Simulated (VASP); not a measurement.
# GaIr (Pm-3m) in VASP: a series of runs

The runs below take GaIr through single point, relaxation of cell and atoms, relaxation of the atoms, with r2SCAN.

Program: VASP 6.6.1. These are calculated values, not measurements. Logs are shortened: lines on timing, memory, paths and dates and some standing lists are left out, and cuts for length are marked.

## 1. The cell of the first run

It takes space group Pm-3m (No. 221, cubic). Conventional cell: a = 3.026 Å, b = 3.026 Å, c = 3.026 Å, α = 90.00°, β = 90.00°, γ = 90.00°. Ga (site symmetry m-3m) has 8 Ir at 2.62 Å and 6 Ga at 3.03 Å within 3.5 Å. Within 3.5 Å of Ir (site symmetry m-3m) lie 8 Ga at 2.62 Å and 6 Ir at 3.03 Å.

## 2. Single point, r2SCAN

POSCAR

```
GaIr
1.0
    3.0259581800      0.0000000000      0.0000000000
    0.0000000000      3.0259581800      0.0000000000
    0.0000000000      0.0000000000      3.0259581800
Ga Ir
1 1
Direct
    0.0000000000      0.0000000000      0.0000000000
    0.5000000000      0.5000000000      0.5000000000
```

INCAR.step1

```
PREC = Accurate ; ENCUT = 520
ISMEAR = -1 ; SIGMA = 0.1
LREAL = F ; LASPH = T
NELM = 80 ; NBANDS = 18
GGA = PE ; ALGO = Normal
EDIFF = 1E-4 ; LWAVE = T
LCHARG = F
```

INCAR.step2

```
PREC = Accurate ; ENCUT = 520
EDIFF = 1E-6 ; ISMEAR = -1
SIGMA = 0.1 ; LREAL = F
LASPH = T ; NELM = 80
ALGO = Normal ; ISIF = 2
LWAVE = F ; LCHARG = T
METAGGA = R2SCAN ; LMIXTAU = T
LELF = T ; LVHAR = T
NBANDS = 18 ; ISTART = 1
```

KPOINTS

```
Automatic mesh
0
Gamma
  11 11 11
```

Potentials or basis: VASP PAW PBE potentials, release 64 (Ga_d, Ir).

On the command line:

```bash
$ cat potpaw_PBE.64/Ga_d/POTCAR potpaw_PBE.64/Ir/POTCAR > POTCAR
$ cp INCAR.step1 INCAR
$ mpirun -np 1 vasp_std > vasp.out
$ cp INCAR.step2 INCAR
$ mpirun -np 1 vasp_std > vasp.out
```

OUTCAR:

```text
PREC = Accurate
   ENCUT = 520
   EDIFF = 1E-6
   ISMEAR = -1
   LREAL = F
   LASPH = T
   NELM = 80
   ISIF = 2
   METAGGA = R2SCAN
   ISTART = 1

 ion  position               nearest neighbor table
   1  0.000  0.000  0.000-   2 2.62   2 2.62   2 2.62   2 2.62   2 2.62   2 2.62   2 2.62   2 2.62

   2  0.500  0.500  0.500-   1 2.62   1 2.62   1 2.62   1 2.62   1 2.62   1 2.62   1 2.62   1 2.62

  LATTYP: Found a simple cubic cell.
 ALAT       =     3.0259581800

  Lattice vectors:

 A1 = (   3.0259581800,   0.0000000000,   0.0000000000)
 A2 = (   0.0000000000,   3.0259581800,   0.0000000000)
 A3 = (   0.0000000000,   0.0000000000,   3.0259581800)

Analysis of symmetry for initial positions (statically):
=====================================================================
 Subroutine PRICEL returns:
 Original cell was already a primitive cell.

 Routine SETGRP: Setting up the symmetry group for a
 simple cubic supercell.

 Subroutine GETGRP returns: Found 48 space group operations
 (whereof 48 operations were pure point group operations)
 out of a pool of 48 trial point group operations.

The static configuration has the point symmetry O_h .

Analysis of symmetry for dynamics (positions and initial velocities):
=====================================================================
 Subroutine PRICEL returns:
 Original cell was already a primitive cell.

 Routine SETGRP: Setting up the symmetry group for a
 simple cubic supercell.

 Subroutine GETGRP returns: Found 48 space group operations
 (whereof 48 operations were pure point group operations)
 out of a pool of 48 trial point group operations.

The dynamic configuration has the point symmetry O_h .

 Subroutine INISYM returns: Found 48 space group operations
 (whereof 48 operations are pure point group operations),
 and found     1 'primitive' translations

----------------------------------------------------------------------------------------

                                     Primitive cell

  volume of cell :      27.7070

  direct lattice vectors                    reciprocal lattice vectors
     3.025958180  0.000000000  0.000000000     0.330473834  0.000000000  0.000000000
     0.000000000  3.025958180  0.000000000     0.000000000  0.330473834  0.000000000
     0.000000000  0.000000000  3.025958180     0.000000000  0.000000000  0.330473834

  length of vectors
     3.025958180  3.025958180  3.025958180     0.330473834  0.330473834  0.330473834

  position of ions in fractional coordinates (direct lattice)
     0.000000000  0.000000000  0.000000000
     0.500000000  0.500000000  0.500000000

  ion indices of the primitive-cell ions
   primitive index   ion index
                 1           1
                 2           2

----------------------------------------------------------------------------------------

 KPOINTS: Automatic mesh

Automatic generation of k-mesh.
 Grid dimensions read from file:
 generate k-points for:   11   11   11

 Generating k-lattice:

  Cartesian coordinates                     Fractional coordinates (reciprocal lattice)
     0.030043076  0.000000000  0.000000000     0.090909091  0.000000000  0.000000000
     0.000000000  0.030043076  0.000000000     0.000000000  0.090909091  0.000000000
     0.000000000  0.000000000  0.030043076     0.000000000  0.000000000  0.090909091

  Length of vectors
     0.030043076  0.030043076  0.030043076

  Shift w.r.t. Gamma in fractional coordinates (k-lattice)
     0.000000000  0.000000000  0.000000000

 Subroutine IBZKPT returns following result:
 ===========================================

 Found     56 irreducible k-points:

 Following reciprocal coordinates:
            Coordinates               Weight
  0.000000  0.000000  0.000000      1.000000
  0.090909  0.000000  0.000000      6.000000
  0.181818  0.000000  0.000000      6.000000
  0.272727  0.000000  0.000000      6.000000
  0.363636  0.000000  0.000000      6.000000
  0.454545  0.000000  0.000000      6.000000
[... 16 lines left out ...]
  0.181818  0.090909  0.090909     24.000000
  0.272727  0.090909  0.090909     24.000000
 [... further k-points ...]
   k-points           NKPTS =     56   k-points in BZ     NKDIM =     56   number of bands    NBANDS=     18
   number of dos      NEDOS =    301   number of ions     NIONS =      2
   total plane-waves  NPLWV =  13824
   dimension x,y,z NGX =    24 NGY =   24 NGZ =   24
   dimension x,y,z NGXF=    48 NGYF=   48 NGZF=   48
   ions per type =               1   1
   NGX,Y,Z   is equivalent  to a cutoff of  13.19, 13.19, 13.19 a.u.
   NGXF,Y,Z  is equivalent  to a cutoff of  26.37, 26.37, 26.37 a.u.
 SYSTEM =  unknown system
   PREC   = accura    normal or accurate (medium, high low for compatibility)
   ISTART =      1    job   : 0-new  1-cont  2-samecut
   ICHARG =      0    charge: 1-file 2-atom 10-const
   ISPIN  =      1    spin polarized calculation?
   LNONCOLLINEAR =      F non collinear calculations
   LSORBIT =      F    spin-orbit coupling
   LASPH  =      T    aspherical Exc in radial PAW
   ENCUT  =  520.0 eV  38.22 Ry    6.18 a.u.   5.63  5.63  5.63*2*pi/ulx,y,z
   NELM   =     80;   NELMIN=  2; NELMDL=  0     # of ELM steps
   EDIFF  = 0.1E-05   stopping-criterion for ELM
   LREAL  =      F    real-space projection
   EDIFFG = 0.1E-04   stopping-criterion for IOM
   NSW    =      0    number of steps for IOM
   IBRION =     -1    ionic relax: 0-MD 1-quasi-New 2-CG
   NFREE  =      0    steps in history (QN), initial steepest desc. (CG)
   ISIF   =      2    stress and relaxation
   ISYM   =      2    0-nonsym 1-usesym 2-fastsym
   POTIM  = 0.5000    time-step for ionic-motion
   TEBEG  =    0.0;   TEEND  =   0.0 temperature during run
   PSTRESS=    0.0 pullay stress
   NELECT =      22.0000    total number of electrons
   NUPDOWN=      -1.0000    fix difference up-down
   EMIN   =  10.00;   EMAX   =-10.00  energy-range for DOS
   EFERMI =   0.00;   METHOD = LEGACY
   ISMEAR =    -1;   SIGMA  =   0.10  broadening in eV -4-tet -1-fermi 0-gaus
   EFERMI_NEDOS =   21; number of points for ismear=-14 and -15
   IALGO  =     38    algorithm
   IMIX   =      4    mixing-type and parameters
     AMIX     =   0.40;   BMIX     =  1.00
     AMIX_MAG =   1.60;   BMIX_MAG =  1.00
  volume/ion in A,a.u.               =      13.85        93.49
  Fermi-wavevector in a.u.,A,eV,Ry     =   1.515954  2.864738 31.267790  2.298118
  Thomas-Fermi vector in A             =   2.625409
   LORBIT       =      0    0 simple, 1 ext, 2 COOP (PROOUT), +10 PAW based schemes
   METAGGA = R2SCAN    functional components
   LHFCALC =     F    Hartree Fock is set to
   AEXX    =    0.0000 exact exchange contribution
   IVDW    =     0    specifies the selected vdW correction
   LEPSILON=     F    determine dielectric tensor
   LRPA    =     F    only Hartree local field effects (RPA)
 non-spin polarized calculation
  energy-cutoff  :      520.00
  volume of cell :       27.71
 maximum number of plane-waves:       756
 NGX is ok and might be reduce to    24
   NGX = 11   NGY = 11   NGZ = 11

 number of electron      22.0000020 magnetization

 Free energy of the ion-electron system (eV)
  ---------------------------------------------------
  ext. energy  EPLUGINS =         0.00000000
  ---------------------------------------------------
  free energy    TOTEN  =       -64.71736279 eV

  energy without entropy =      -64.69680478  energy(sigma->0) =      -64.70708378

 E-fermi :   9.7606     XC(G=0): -14.8127

 val. band max:        9.7378919917   @ k =   0.4545   0.4545   0.0909
 cond. band min:       9.8845444264   @ k =   0.3636   0.0000   0.0000
 fundamental gap:      0.1466524348
 Fermi energy:         9.7606439362

 k-point     1 :       0.0000    0.0000    0.0000
  band No.  band energies     occupation
      1      -6.4523      2.00000
      2      -6.4523      2.00000
      3      -6.1976      2.00000
      4      -6.1976      2.00000
      5      -6.1976      2.00000
      6      -3.6672      2.00000
[... 10 lines left out ...]
     17      22.6851      0.00000
     18      28.7071      0.00000

 k-point     2 :       0.0909    0.0000    0.0000
  band No.  band energies     occupation
      1      -6.4469      2.00000
      2      -6.4329      2.00000
      3      -6.2016      2.00000
      4      -6.2016      2.00000
      5      -6.1951      2.00000
      6      -3.4951      2.00000
[... 10 lines left out ...]
     17      23.3334      0.00000
     18      28.7707      0.00000

 k-point     3 :       0.1818    0.0000    0.0000
  band No.  band energies     occupation
      1      -6.4324      2.00000
      2      -6.3816      2.00000
      3      -6.2125      2.00000
      4      -6.2125      2.00000
      5      -6.1884      2.00000
      6      -2.9866      2.00000
[... 10 lines left out ...]
     17      25.5140      0.00000
     18      28.3587      0.00000

 k-point     4 :       0.2727    0.0000    0.0000
  band No.  band energies     occupation
      1      -6.4134      2.00000
      2      -6.3156      2.00000
      3      -6.2266      2.00000
      4      -6.2266      2.00000
      5      -6.1796      2.00000
      6      -2.1655      2.00000
[... 375 lines left out ...]
      4      -6.2100      2.00000
      5      -6.1973      2.00000
      6      -3.1528      2.00000
[... 10 lines left out ...]
     17      22.8817      0.00000
     18      28.7616      0.00000

 k-point    23 :       0.1818    0.0909    0.0909
  band No.  band energies     occupation
      1      -6.4035      2.00000
      2      -6.3647      2.00000
      3      -6.2262      2.00000
      4      -6.2214      2.00000
      5      -6.1971      2.00000
      6      -2.6512      2.00000
[... 10 lines left out ...]
     17      25.1229      0.00000
     18      26.9583      0.00000

 k-point    24 :       0.2727    0.0909    0.0909
  band No.  band energies     occupation
      1      -6.3874      2.00000
      2      -6.2990      2.00000
      3      -6.2493      2.00000
      4      -6.2362      2.00000
      5      -6.1936      2.00000
      6      -1.8468      2.00000
[... 10 lines left out ...]
     17      24.5081      0.00000
     18      26.4945      0.00000

 [... further k-points ...]
[... 5 lines left out ...]
  --------------------------------------------------------------------------------------
  -------------------------------------------------------------------------------------
  Total        0.1788595      0.1788595      0.1788595      0.0000000     -0.0000000      0.0000000
  in kB       10.3426992     10.3426992     10.3426992      0.0000000     -0.0000000      0.0000000
  external PRESSURE =      10.3426992 kB  Pullay stress =       0.0000000 kB

 VOLUME and BASIS-vectors are now :
 -----------------------------------------------------------------------------
  energy-cutoff  :      520.00
  volume of cell :       27.71
      direct lattice vectors                 reciprocal lattice vectors
     3.025958180  0.000000000  0.000000000     0.330473834  0.000000000  0.000000000
     0.000000000  3.025958180  0.000000000     0.000000000  0.330473834  0.000000000
     0.000000000  0.000000000  3.025958180     0.000000000  0.000000000  0.330473834

 POSITION                                       TOTAL-FORCE (eV/Angst)
 -----------------------------------------------------------------------------------
      0.00000      0.00000      0.00000         0.000000      0.000000      0.000000
      1.51298      1.51298      1.51298         0.000000      0.000000      0.000000
 -----------------------------------------------------------------------------------
    total drift:                                0.000000      0.000000     -0.000000

  FREE ENERGIE OF THE ION-ELECTRON SYSTEM (eV)
  ---------------------------------------------------
  free  energy   TOTEN  =       -64.7173627850 eV

  energy  without entropy=      -64.6968047837  energy(sigma->0) =      -64.70708378
```

Wall time 50 s (1 thread of AMD EPYC 7R13, shared host); peak memory 0.17 GiB.

Results:

| Property | Result |
| --- | --- |
| Free energy | -64.7174 eV |
| Pressure | 1.0 GPa |
| Band gap on the k mesh | zero (bands 11 and 12 overlap by 0.29 eV) |

Caveat: the PAW data sets were made with another functional, which shifts forces and pressure a little; spin-orbit coupling is left out, which moves the levels of the heavy elements.

(Part 1 of 2 ends here.)

The gap in the log of VASP goes by the Fermi energy; the results here count the filled bands.